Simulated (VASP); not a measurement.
# LiSi15C15 (a cell with a defect) in VASP: further runs

LiSi15C15 (a cell with a defect) is run at these levels: PBE; tasks: single point.

Program: VASP 6.6.1. These are calculated values, not measurements. Logs are shortened: lines on timing, memory, paths and dates and some standing lists are left out, and cuts for length are marked.

**1. The cell of the first run**

The cell holds a defect, 31 atoms: a = 6.188 Å, b = 6.188 Å, c = 10.129 Å, α = 90.00°, β = 90.00°, γ = 120.00°.

**2. Single point, PBE**

Input file INCAR:

```
SYSTEM = LiSi15C15
PREC = Accurate ; ENCUT = 650
EDIFF = 1E-6 ; ISMEAR = 0
SIGMA = 0.01 ; LREAL = Auto
LASPH = .TRUE. ; NELM = 120
ALGO = Normal ; ISIF = 2
LWAVE = .FALSE. ; LCHARG = .FALSE.
GGA = PE ; NELECT = 124.0
NBANDS = 82 ; GGA_COMPAT = .FALSE.
```

Input file KPOINTS:

```
Automatic mesh
0
Gamma
  1 1 1
  0.25 0.25 0.25
```

Input file POSCAR:

```
LiSi15C15
1.0
    6.1879230300      0.0000000600      0.0000000000
   -3.0939615600      5.3588985100      0.0000000000
    0.0000000000      0.0000000000     10.1287833600
Si Li C
15 1 15
Direct
    0.3333333300      0.1666666700      0.9378448600
    0.0000000000      0.0000000000      0.6879001300
    0.0000000000      0.0000000000      0.1879001300
    0.3333333300      0.6666666700      0.9378448600
    0.1666666700      0.8333333300      0.4378448600
    0.0000000000      0.5000000000      0.6879001300
    0.0000000000      0.5000000000      0.1879001300
    0.8333333300      0.1666666700      0.9378448600
    0.6666666700      0.3333333300      0.4378448600
    0.5000000000      0.0000000000      0.6879001300
    0.5000000000      0.0000000000      0.1879001300
    0.8333333300      0.6666666700      0.9378448600
    0.6666666700      0.8333333300      0.4378448600
    0.5000000000      0.5000000000      0.6879001300
    0.5000000000      0.5000000000      0.1879001300
    0.1666666700      0.3333333300      0.4378448600
    0.3333333300      0.1666666700      0.7498071200
    0.1666666700      0.3333333300      0.2498071200
    0.0000000000      0.0000000000      0.0004468900
    0.3333333300      0.6666666700      0.7498071200
    0.1666666700      0.8333333300      0.2498071200
    0.0000000000      0.5000000000      0.5004468900
    0.0000000000      0.5000000000      0.0004468900
    0.8333333300      0.1666666700      0.7498071200
    0.6666666700      0.3333333300      0.2498071200
    0.5000000000      0.0000000000      0.5004468900
    0.5000000000      0.0000000000      0.0004468900
    0.8333333300      0.6666666700      0.7498071200
    0.6666666700      0.8333333300      0.2498071200
    0.5000000000      0.5000000000      0.5004468900
    0.5000000000      0.5000000000      0.0004468900
```

Potentials or basis: VASP PAW PBE potentials, release 64 (Si, Li_sv, C).

Started as:

```
> cat potpaw_PBE.64/Si/POTCAR potpaw_PBE.64/Li_sv/POTCAR potpaw_PBE.64/C/POTCAR > POTCAR
> mpirun -np 1 vasp_std > vasp.out
```

OUTCAR:

```text
SYSTEM = LiSi15C15
   PREC = Accurate
   ENCUT = 650
   EDIFF = 1E-6
   ISMEAR = 0
   LREAL = Auto
   LASPH = .TRUE.
   NELM = 120
   ISIF = 2
   GGA = PE
   NELECT = 124.0

 ion  position               nearest neighbor table
   1  0.333  0.167  0.938-  31 1.90  19 1.90  27 1.90  17 1.90   4 3.09   4 3.09   8 3.09   8 3.09
                            12 3.09  12 3.09  14 3.10   2 3.10  10 3.10  15 3.10   3 3.10  11 3.10
   2  0.000  0.000  0.688-  28 1.89  17 1.89  24 1.89   6 3.09   6 3.09  10 3.09  10 3.09  14 3.09
                            14 3.09  12 3.10   1 3.10   8 3.10  13 3.10   5 3.10
   3  0.000  0.000  0.188-  18 1.89  29 1.89  21 1.89  19 1.90   7 3.09   7 3.09  11 3.09  11 3.09
                            15 3.09  15 3.09  13 3.10   5 3.10  12 3.10   1 3.10   8 3.10
   4  0.333  0.667  0.938-  27 1.90  23 1.90  31 1.90  20 1.90   1 3.09   1 3.09  12 3.09  12 3.09
                             8 3.09   8 3.09  10 3.10   6 3.10  14 3.10  11 3.10   7 3.10  15 3.10
   5  0.167  0.833  0.438-  22 1.90  26 1.90  21 1.90  13 3.09  13 3.09   9 3.09   9 3.09   7 3.10
                            11 3.10   3 3.10   6 3.10  10 3.10   2 3.10
   6  0.000  0.500  0.688-  24 1.89  20 1.89  28 1.89  22 1.90   2 3.09   2 3.09  14 3.09  14 3.09
                            10 3.09  10 3.09   8 3.10   4 3.10  12 3.10   5 3.10   9 3.10
   7  0.000  0.500  0.188-  21 1.89  25 1.89  18 1.89  23 1.90   3 3.09   3 3.09  15 3.09  15 3.09
                            11 3.09  11 3.09   5 3.10   9 3.10   8 3.10   4 3.10  12 3.10
   8  0.833  0.167  0.938-  23 1.90  27 1.90  19 1.90  24 1.90  12 3.09  12 3.09   1 3.09   1 3.09
                             4 3.09   4 3.09   6 3.10  10 3.10   2 3.10   7 3.10  11 3.10   3 3.10
   9  0.667  0.333  0.438-  26 1.90  22 1.90  30 1.90  25 1.90  13 3.09  13 3.09   5 3.09   5 3.09
                            11 3.10   7 3.10  15 3.10  10 3.10   6 3.10  14 3.10
  10  0.500  0.000  0.688-  20 1.89  24 1.89  17 1.89  26 1.90  14 3.09  14 3.09   2 3.09   2 3.09
                             6 3.09   6 3.09   4 3.10   8 3.10   1 3.10   9 3.10   5 3.10  13 3.10
  11  0.500  0.000  0.188-  25 1.89  21 1.89  29 1.89  27 1.90  15 3.09  15 3.09   3 3.09   3 3.09
                             7 3.09   7 3.09   9 3.10   5 3.10  13 3.10   4 3.10   8 3.10   1 3.10
  12  0.833  0.667  0.938-  19 1.90  31 1.90  23 1.90  28 1.90   8 3.09   8 3.09   4 3.09   4 3.09
                             1 3.09   1 3.09   2 3.10  14 3.10   6 3.10   3 3.10  15 3.10   7 3.10
  13  0.667  0.833  0.438-  30 1.90  26 1.90  29 1.90   9 3.09   9 3.09   5 3.09   5 3.09  15 3.10
                             3 3.10  11 3.10  14 3.10   2 3.10  10 3.10
  14  0.500  0.500  0.688-  17 1.89  28 1.89  20 1.89  30 1.90  10 3.09  10 3.09   6 3.09   6 3.09
                             2 3.09   2 3.09   1 3.10  12 3.10   4 3.10  13 3.10   9 3.10
  15  0.500  0.500  0.188-  29 1.89  18 1.89  25 1.89  31 1.90  11 3.09  11 3.09   7 3.09   7 3.09
                             3 3.09   3 3.09  13 3.10   9 3.10   1 3.10  12 3.10   4 3.10
  16  0.167  0.333  0.438-  30 1.90  22 1.90  18 1.90
  17  0.333  0.167  0.750-  14 1.89   2 1.89  10 1.89   1 1.90
  18  0.167  0.333  0.250-   3 1.89  15 1.89   7 1.89  16 1.90
  19  0.000  0.000  0.000-  12 1.90   1 1.90   8 1.90   3 1.90
  20  0.333  0.667  0.750-  10 1.89   6 1.89  14 1.89   4 1.90
  21  0.167  0.833  0.250-   7 1.89  11 1.89   3 1.89   5 1.90
  22  0.000  0.500  0.500-   5 1.90   9 1.90  16 1.90   6 1.90
  23  0.000  0.500  0.000-   8 1.90   4 1.90  12 1.90   7 1.90
  24  0.833  0.167  0.750-   6 1.89  10 1.89   2 1.89   8 1.90
  25  0.667  0.333  0.250-  11 1.89   7 1.89  15 1.89   9 1.90
  26  0.500  0.000  0.500-   9 1.90   5 1.90  13 1.90  10 1.90
  27  0.500  0.000  0.000-   4 1.90   8 1.90   1 1.90  11 1.90
  28  0.833  0.667  0.750-   2 1.89  14 1.89   6 1.89  12 1.90
  29  0.667  0.833  0.250-  15 1.89   3 1.89  11 1.89  13 1.90
  30  0.500  0.500  0.500-  13 1.90  16 1.90   9 1.90  14 1.90
  31  0.500  0.500  0.000-   1 1.90  12 1.90   4 1.90  15 1.90

  LATTYP: Found a hexagonal cell.
 ALAT       =     6.1879230300
 C/A-ratio  =     1.6368631786

  Lattice vectors:

 A1 = (   6.1879230300,   0.0000000600,   0.0000000000)
 A2 = (  -3.0939615600,   5.3588985100,   0.0000000000)
 A3 = (   0.0000000000,   0.0000000000,  10.1287833600)

Analysis of symmetry for initial positions (statically):
=====================================================================
 Subroutine PRICEL returns:
 Original cell was already a primitive cell.

 Routine SETGRP: Setting up the symmetry group for a
 hexagonal supercell.

 Subroutine GETGRP returns: Found  2 space group operations
 (whereof  2 operations were pure point group operations)
 out of a pool of 24 trial point group operations.

The static configuration has the point symmetry C_1h.

Analysis of symmetry for dynamics (positions and initial velocities):
[... 34 lines left out ...]
 SYSTEM =  LiSi15C15
   PREC   = accura    normal or accurate (medium, high low for compatibility)
   ISTART =      0    job   : 0-new  1-cont  2-samecut
   ICHARG =      2    charge: 1-file 2-atom 10-const
   ISPIN  =      1    spin polarized calculation?
   LNONCOLLINEAR =      F non collinear calculations
   LSORBIT =      F    spin-orbit coupling
   LASPH  =      T    aspherical Exc in radial PAW
   ENCUT  =  650.0 eV  47.77 Ry    6.91 a.u.  12.86 12.86 21.06*2*pi/ulx,y,z
   NELM   =    120;   NELMIN=  2; NELMDL= -5     # of ELM steps
   EDIFF  = 0.1E-05   stopping-criterion for ELM
   LREAL  =      T    real-space projection
   EDIFFG = 0.1E-04   stopping-criterion for IOM
   NSW    =      0    number of steps for IOM
   IBRION =     -1    ionic relax: 0-MD 1-quasi-New 2-CG
   NFREE  =      0    steps in history (QN), initial steepest desc. (CG)
   ISIF   =      2    stress and relaxation
   ISYM   =      2    0-nonsym 1-usesym 2-fastsym
   POTIM  = 0.5000    time-step for ionic-motion
   TEBEG  =    0.0;   TEEND  =   0.0 temperature during run
   PSTRESS=    0.0 pullay stress
   NELECT =     124.0000    total number of electrons
   NUPDOWN=      -1.0000    fix difference up-down
   EMIN   =  10.00;   EMAX   =-10.00  energy-range for DOS
   EFERMI =   0.00;   METHOD = LEGACY
   ISMEAR =     0;   SIGMA  =   0.01  broadening in eV -4-tet -1-fermi 0-gaus
   EFERMI_NEDOS =   21; number of points for ismear=-14 and -15
   IALGO  =     38    algorithm
   IMIX   =      4    mixing-type and parameters
     AMIX     =   0.40;   BMIX     =  1.00
     AMIX_MAG =   1.60;   BMIX_MAG =  1.00
  volume/ion in A,a.u.               =      10.83        73.12
  Fermi-wavevector in a.u.,A,eV,Ry     =   1.174418  2.219329 18.765950  1.379258
  Thomas-Fermi vector in A             =   2.310816
   LORBIT       =      0    0 simple, 1 ext, 2 COOP (PROOUT), +10 PAW based schemes
   GGA     = PE    functional components
   LHFCALC =     F    Hartree Fock is set to
   AEXX    =    0.0000 exact exchange contribution
   IVDW    =     0    specifies the selected vdW correction
   LEPSILON=     F    determine dielectric tensor
   LRPA    =     F    only Hartree local field effects (RPA)
 non-spin polarized calculation
 Gauss-broadening in eV      SIGMA  =   0.01
  energy-cutoff  :      650.00
  volume of cell :      335.88
 maximum number of plane-waves:     12636
 NGX is ok and might be reduce to    54
   NGX = 25   NGY = 25   NGZ = 43

 number of electron     124.0000011 magnetization

 Free energy of the ion-electron system (eV)
  ---------------------------------------------------
  ext. energy  EPLUGINS =         0.00000000
  ---------------------------------------------------
  free energy    TOTEN  =      -219.34926467 eV

  energy without entropy =     -219.34926467  energy(sigma->0) =     -219.34926467

 E-fermi :   8.0972     XC(G=0): -11.1255

 val. band max:        7.9483210266   @ k =  -0.2500  -0.2500   0.2500
 cond. band min:       9.1183440832   @ k =   0.5000   0.2500   0.2500
 fundamental gap:      1.1700230566
 Fermi energy:         8.0972284829

 k-point     1 :       0.2500    0.2500    0.2500
  band No.  band energies     occupation
      1     -35.2069      2.00000
      2      -7.1925      2.00000
      3      -6.4089      2.00000
      4      -6.2058      2.00000
      5      -6.1063      2.00000
      6      -5.5272      2.00000
[... 220 lines left out ...]
     73      12.8423      0.00000
     74      12.9685      0.00000
 [bands above 74 left out]

------------------------ aborting loop because EDIFF is reached ----------------------------------------

  FORCE on cell =-STRESS in cart. coord.  units (eV):
  Direction    XX          YY          ZZ          XY          YZ          ZX
  --------------------------------------------------------------------------------------
  -------------------------------------------------------------------------------------
  Total        7.4876254      0.1012483     13.5592182      0.0000001      2.1274233     -0.0000000
  in kB       35.7171643      0.4829704     64.6796277      0.0000003     10.1481473     -0.0000001
  external PRESSURE =      33.6265875 kB  Pullay stress =       0.0000000 kB

 VOLUME and BASIS-vectors are now :
 -----------------------------------------------------------------------------
  energy-cutoff  :      650.00
  volume of cell :      335.88
      direct lattice vectors                 reciprocal lattice vectors
     6.187923030  0.000000060  0.000000000     0.161605112  0.093302757  0.000000000
    -3.093961560  5.358898510  0.000000000    -0.000000002  0.186605511  0.000000000
     0.000000000  0.000000000 10.128783360     0.000000000  0.000000000  0.098728541

 POSITION                                       TOTAL-FORCE (eV/Angst)
 -----------------------------------------------------------------------------------
      1.54698      0.89315      9.49923        -0.272161     -0.009747      0.178045
      0.00000      0.00000      6.96759         0.000000     -0.567882     -0.507057
      0.00000      0.00000      1.90320        -0.000000      1.701621      0.537904
     -0.00000      3.57260      9.49923         0.000000     -0.128480     -0.220963
     -1.54698      4.46575      4.43484         0.537198     -2.092014      0.541616
     -1.54698      2.67945      6.96759         0.100795      0.254122     -1.762128
[... 23 lines left out ...]
      1.54698      2.67945      5.06892         1.763955      1.440415      0.906059
      1.54698      2.67945      0.00453         0.289607      0.224825     -0.311244
 -----------------------------------------------------------------------------------
    total drift:                               -0.000021      0.003140     -0.063392

  FREE ENERGIE OF THE ION-ELECTRON SYSTEM (eV)
  ---------------------------------------------------
  free  energy   TOTEN  =      -219.3492646698 eV

  energy  without entropy=     -219.3492646698  energy(sigma->0) =     -219.34926467
```

Run time: 5.9 min. Hardware: 1 thread of Intel Xeon 6975P-C (Granite Rapids), shared host; peak memory 0.53 GiB.

Results:

- Free energy: -219.3493 eV
- Largest force: 2.451 eV/Å

Forces in eV/Å, atoms in the order of the input:
```
Si  -0.272 -0.010  0.178
Si   0.000 -0.568 -0.507
Si   0.000  1.702  0.538
Si   0.000 -0.128 -0.221
Si   0.537 -2.092  0.542
Si   0.101  0.254 -1.762
Si   1.089 -1.082  0.978
Si   0.272 -0.010  0.178
Si   0.000  1.231  0.483
Si   0.000 -0.231 -0.572
Si   0.000  0.473  0.322
Si   0.000  0.183 -0.307
Si  -0.537 -2.092  0.542
Si  -0.101  0.254 -1.762
Si  -1.089 -1.082  0.978
Li   0.000 -0.529  0.207
C    0.071 -0.030  0.042
C    0.000 -0.364 -1.981
C    0.000 -0.364 -0.266
C    0.000  0.116  0.662
C   -0.344  0.259 -0.059
C   -1.764  1.440  0.906
C   -0.290  0.225 -0.311
C   -0.071 -0.030  0.042
C    0.000 -0.033 -0.347
C    0.000  0.530  0.399
C    0.000 -0.068  0.010
C    0.000  0.122  0.554
C    0.344  0.259 -0.059
C    1.764  1.440  0.906
C    0.290  0.225 -0.311
```

Levels at points of the mesh, in eV from the Fermi level:
```
           k point  band 60  band 61  band 62  band 63  band 64  band 65
(0.25, 0.25, 0.25)    -0.86    -0.43    -0.26     1.09     1.63     2.85
```

Caveat: the k points lie up to 0.59 Å⁻¹ apart; the cell carries a net charge on a neutralising background, which shifts energy and pressure; the cell is charged against a uniform background, so pressure and absolute levels hang on convention.

**3. Single point, PBE**

Input file INCAR:

```
SYSTEM = LiSi15C15
PREC     = Accurate       ! precision mode
ENCUT    = 650            ! plane-wave cutoff, eV
EDIFF    = 1E-6           ! SCF threshold, eV
ISMEAR   = 0              ! smearing method
SIGMA    = 0.01           ! smearing width, eV
LREAL    = Auto         
LASPH    = .TRUE.         ! aspherical terms in the spheres
NELM     = 120            ! most SCF steps
ALGO     = Normal         ! electronic algorithm
ISIF     = 2              ! what is computed and relaxed
LWAVE    = .FALSE.        ! write WAVECAR
LCHARG   = .FALSE.        ! write CHGCAR
GGA      = PE             ! functional
NBANDS   = 82             ! bands
NELECT   = 122.0        
GGA_COMPAT= .FALSE.
```

KPOINTS is that of step 2.

POSCAR is that of step 2.

Potentials or basis: VASP PAW PBE potentials, release 64 (Si, Li_sv, C).

Started as:

```
> cat potpaw_PBE.64/Si/POTCAR potpaw_PBE.64/Li_sv/POTCAR potpaw_PBE.64/C/POTCAR > POTCAR
> mpirun -np 1 vasp_std > vasp.out
```

Run time: 5.8 min. Hardware: 1 thread of Intel Xeon 6975P-C (Granite Rapids), shared host; peak memory 0.54 GiB.

Results (log left out):

```
Free energy   : -234.3552 eV
Largest force : 2.751 eV/Å
```

Forces in eV/Å, atoms in the order of the input:
```
Si  -0.120 -0.148  0.262
Si   0.000 -0.263  0.453
Si   0.000  0.269  0.338
Si   0.000  0.098 -0.102
Si   0.833 -1.512 -0.144
Si   0.599 -0.190 -0.691
Si  -0.032 -0.429  0.881
Si   0.120 -0.148  0.262
Si   0.000  0.233 -0.314
Si   0.000 -0.191 -0.153
Si   0.000  0.603  0.013
Si   0.000  0.147  0.265
Si  -0.833 -1.512 -0.144
Si  -0.599 -0.190 -0.691
Si   0.032 -0.429  0.881
Li   0.000 -0.968  0.794
C    0.029 -0.001 -0.476
C    0.000  0.298 -2.585
C    0.000  0.122 -0.089
C    0.000  0.053  0.247
C   -0.427  0.272  0.315
C   -2.270  1.428  0.615
C    0.085  0.035 -0.290
C   -0.029 -0.001 -0.476
C    0.000  0.043 -0.126
C    0.000  0.636  0.464
C    0.000 -0.091  0.019
C    0.000  0.100 -0.165
C    0.427  0.272  0.315
C    2.270  1.428  0.615
C   -0.085  0.035 -0.290
```

Levels at points of the mesh, in eV from the Fermi level:
| k point | band 57 | band 58 | band 59 | band 60 | band 61 | band 62 | band 63 | band 64 | band 65 | band 66 |
| --- | --- | --- | --- | --- | --- | --- | --- | --- | --- | --- |
| (0.25, 0.25, 0.25) | -0.98 | -0.86 | -0.56 | -0.35 | 0.00 | 0.12 | 1.98 | 2.44 | 3.89 | 4.24 |

Caveat: the k points lie up to 0.59 Å⁻¹ apart; the cell carries a net charge on a neutralising background, which shifts energy and pressure; the cell is charged against a uniform background, so pressure and absolute levels hang on convention.

**4. Single point, PBE**

Input file INCAR:

```
SYSTEM = LiSi15C15
  PREC = Accurate
  ENCUT = 650
  EDIFF = 1E-6
  ISMEAR = 0
  SIGMA = 0.01
  LREAL = Auto
  LASPH = .True.
  NELM = 120
  ALGO = Normal
  ISIF = 2
  LWAVE = .False.
  LCHARG = .False.
  GGA = PE
  NELECT = 124.0
  NBANDS = 82
  GGA_COMPAT = .False.
```

KPOINTS is that of step 3.

Input file POSCAR:

```
LiSi15C15
1.0
    6.1879230256      0.0000000581      0.0000000000
   -3.0939615631      5.3588985078      0.0000000000
    0.0000000000      0.0000000000     10.1287833594
Si Li C
15 1 15
Direct
    0.3333333350      0.1666666700      0.9378448600
    0.0000000000      0.0000000000      0.6879001300
    0.0000000000      0.0000000000      0.1879001300
    0.3333333350      0.6666666700      0.9378448600
    0.1666666650      0.8333333300      0.4378448600
    0.0000000000      0.5000000000      0.6879001300
    0.0000000000      0.5000000000      0.1879001300
    0.8333333350      0.1666666700      0.9378448600
    0.6666666650      0.3333333300      0.4378448600
    0.5000000000      0.0000000000      0.6879001300
    0.5000000000      0.0000000000      0.1879001300
    0.8333333350      0.6666666700      0.9378448600
    0.6666666650      0.8333333300      0.4378448600
    0.5000000000      0.5000000000      0.6879001300
    0.5000000000      0.5000000000      0.1879001300
    0.1666666650      0.3333333300      0.4378448600
    0.3333333350      0.1666666700      0.7498071200
    0.1666666650      0.3333333300      0.2498071200
    0.0000000000      0.0000000000      0.0004468900
    0.3333333350      0.6666666700      0.7498071200
    0.1666666650      0.8333333300      0.2498071200
    0.0000000000      0.5000000000      0.5004468900
    0.0000000000      0.5000000000      0.0004468900
    0.8333333350      0.1666666700      0.7498071200
    0.6666666650      0.3333333300      0.2498071200
    0.5000000000      0.0000000000      0.5004468900
    0.5000000000      0.0000000000      0.0004468900
    0.8333333350      0.6666666700      0.7498071200
    0.6666666650      0.8333333300      0.2498071200
    0.5000000000      0.5000000000      0.5004468900
    0.5000000000      0.5000000000      0.0004468900
```

Started as:

```
> cat potpaw_PBE.64/Si/POTCAR potpaw_PBE.64/Li_sv/POTCAR potpaw_PBE.64/C/POTCAR > POTCAR
> mpirun -np 1 vasp_std > vasp.out
```

Wall time 4.5 min (1 thread of Intel Xeon 6975P-C (Granite Rapids), shared host); peak memory 0.53 GiB.

Results (log left out):

```
Free energy   : -219.3493 eV
Largest force : 2.451 eV/Å
```

Forces on the atoms (eV/Å):
```
Si  -0.272 -0.010  0.178
Si   0.000 -0.568 -0.507
Si   0.000  1.702  0.538
Si   0.000 -0.128 -0.221
Si   0.537 -2.092  0.542
Si   0.101  0.254 -1.762
Si   1.089 -1.082  0.978
Si   0.272 -0.010  0.178
Si   0.000  1.231  0.483
Si   0.000 -0.231 -0.572
Si   0.000  0.473  0.322
Si   0.000  0.183 -0.307
Si  -0.537 -2.092  0.542
Si  -0.101  0.254 -1.762
Si  -1.089 -1.082  0.978
Li   0.000 -0.529  0.207
C    0.071 -0.030  0.042
C    0.000 -0.364 -1.981
C    0.000 -0.364 -0.266
C    0.000  0.116  0.662
C   -0.344  0.259 -0.059
C   -1.764  1.440  0.906
C   -0.290  0.225 -0.311
C   -0.071 -0.030  0.042
C    0.000 -0.033 -0.347
C    0.000  0.530  0.399
C    0.000 -0.068  0.010
C    0.000  0.122  0.554
C    0.344  0.259 -0.059
C    1.764  1.440  0.906
C    0.290  0.225 -0.311
```

Levels at points of the mesh, in eV from the Fermi level:
```csv
k point,band 59,band 60,band 61,band 62,band 63,band 64,band 65,band 66
"(0.25, 0.25, 0.25)",-1.48,-0.86,-0.43,-0.26,1.09,1.63,2.85,3.11
```

Caveat: the k points lie up to 0.59 Å⁻¹ apart; the cell carries a net charge on a neutralising background, which shifts energy and pressure; the cell is charged against a uniform background, so pressure and absolute levels hang on convention.
